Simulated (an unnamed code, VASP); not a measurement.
**CsGeI3 in VASP and in the unnamed code**

File INCAR:

```
ALGO = Normal
EDIFF = 1E-6
ENCUT = 520
GGA = CA
ISIF = 2
ISMEAR = 0
LASPH = True
LCHARG = False
LREAL = False
LWAVE = False
NBANDS = 30
NELM = 100
PREC = Accurate
SIGMA = 0.1
```

File KPOINTS:

```
k-points
0
Gamma
  3 3 3
```

Contents of POSCAR:

```
CsGeI3
1.0
    4.1790992358      2.4128040687      3.5366000000
   -4.1790992358      2.4128040687      3.5366000000
    0.0000000000     -4.8256081375      3.5366000000
Cs Ge I
1 1 3
Direct
    0.0100000000      0.0100000000      0.0100000000
    0.5394300000      0.5394300000      0.5394300000
    0.5069300000      0.9987400000      0.5069300000
    0.5069300000      0.5069300000      0.9987400000
    0.9987400000      0.5069300000      0.5069300000
```

Input for the unnamed code:

```yaml
crystal:
  lattice:
    - [4.1790992358, 2.4128040687, 3.5366]
    - [-4.1790992358, 2.4128040687, 3.5366]
    - [0.0, -4.8256081375, 3.5366]
  atoms:
    - { symbol: Cs, position: [0.01, 0.01, 0.01] }
    - { symbol: Ge, position: [0.53943, 0.53943, 0.53943] }
    - { symbol: I, position: [0.50693, 0.99874, 0.50693] }
    - { symbol: I, position: [0.50693, 0.50693, 0.99874] }
    - { symbol: I, position: [0.99874, 0.50693, 0.50693] }
basis:
  ecutwfc: 420
kpoints:
  mp_grid: { grid: [3, 3, 3] }
hamiltonian:
  xc: lda
scf:
  occupations: { method: gaussian, width: 0.1 }
output:
  forces: true
  stress: true
  eigenvalues: true
```

Alike in both runs: task single point; functional LDA; k mesh 3 × 3 × 3; occupations gaussian, width 0.1 eV; no spin polarisation.

|  | VASP | unnamed code |
| --- | --- | --- |
| version | VASP 6.6.1 | unnamed code |
| potentials or method | VASP PAW LDA potentials, release 64 (Cs_sv, Ge_d, I) | scalar-relativistic, plane waves, PAW |
| plane-wave cutoff (eV) | 520 | 420 |
| valence electrons in the cell | 44 | 74 |

The unnamed code gave:

| Quantity | Value |
| --- | --- |
| gap on the k mesh at the Fermi level (eV) | 2.94 |
| least direct gap on the mesh (eV) | 2.94 |
| pressure (GPa) | -1.7 |
| largest component of the traceless stress (GPa) | 0.10 |
| rms of the force components (eV/Å) | 0.095 |

**Question.** What did VASP give for the same quantities?

**Answer.** gap on the k mesh at the Fermi level (eV): 2.93; least direct gap on the mesh (eV): 2.93; pressure (GPa): -1.7; largest component of the traceless stress (GPa): 0.11; rms of the force components (eV/Å): 0.102.

Atom by atom the forces differ by 0.008 eV/Å (rms over components). The two sets of potentials don't hold the same shells in valence.

Caveats: spin-orbit coupling is left out, which moves the levels of the heavy elements; an odd mesh through Γ misses points on the zone boundary, where band edges often lie. LDA gaps usually lie below the measured ones, often by a third to a half.

How long it took:

- unnamed code: 6.5 s of wall time on 1 thread of an Arm Neoverse V1, started by `dft run input.yaml --threads 1 --pin off --max-ram 2560MiB --backend cpu --events-out ev --progress --plain --runs-dir out`.

Each run was timed once on a host shared with other jobs, which can slow it. A time includes anything else that the run computed. The unnamed code was a development build. These times show the scale of the cost.
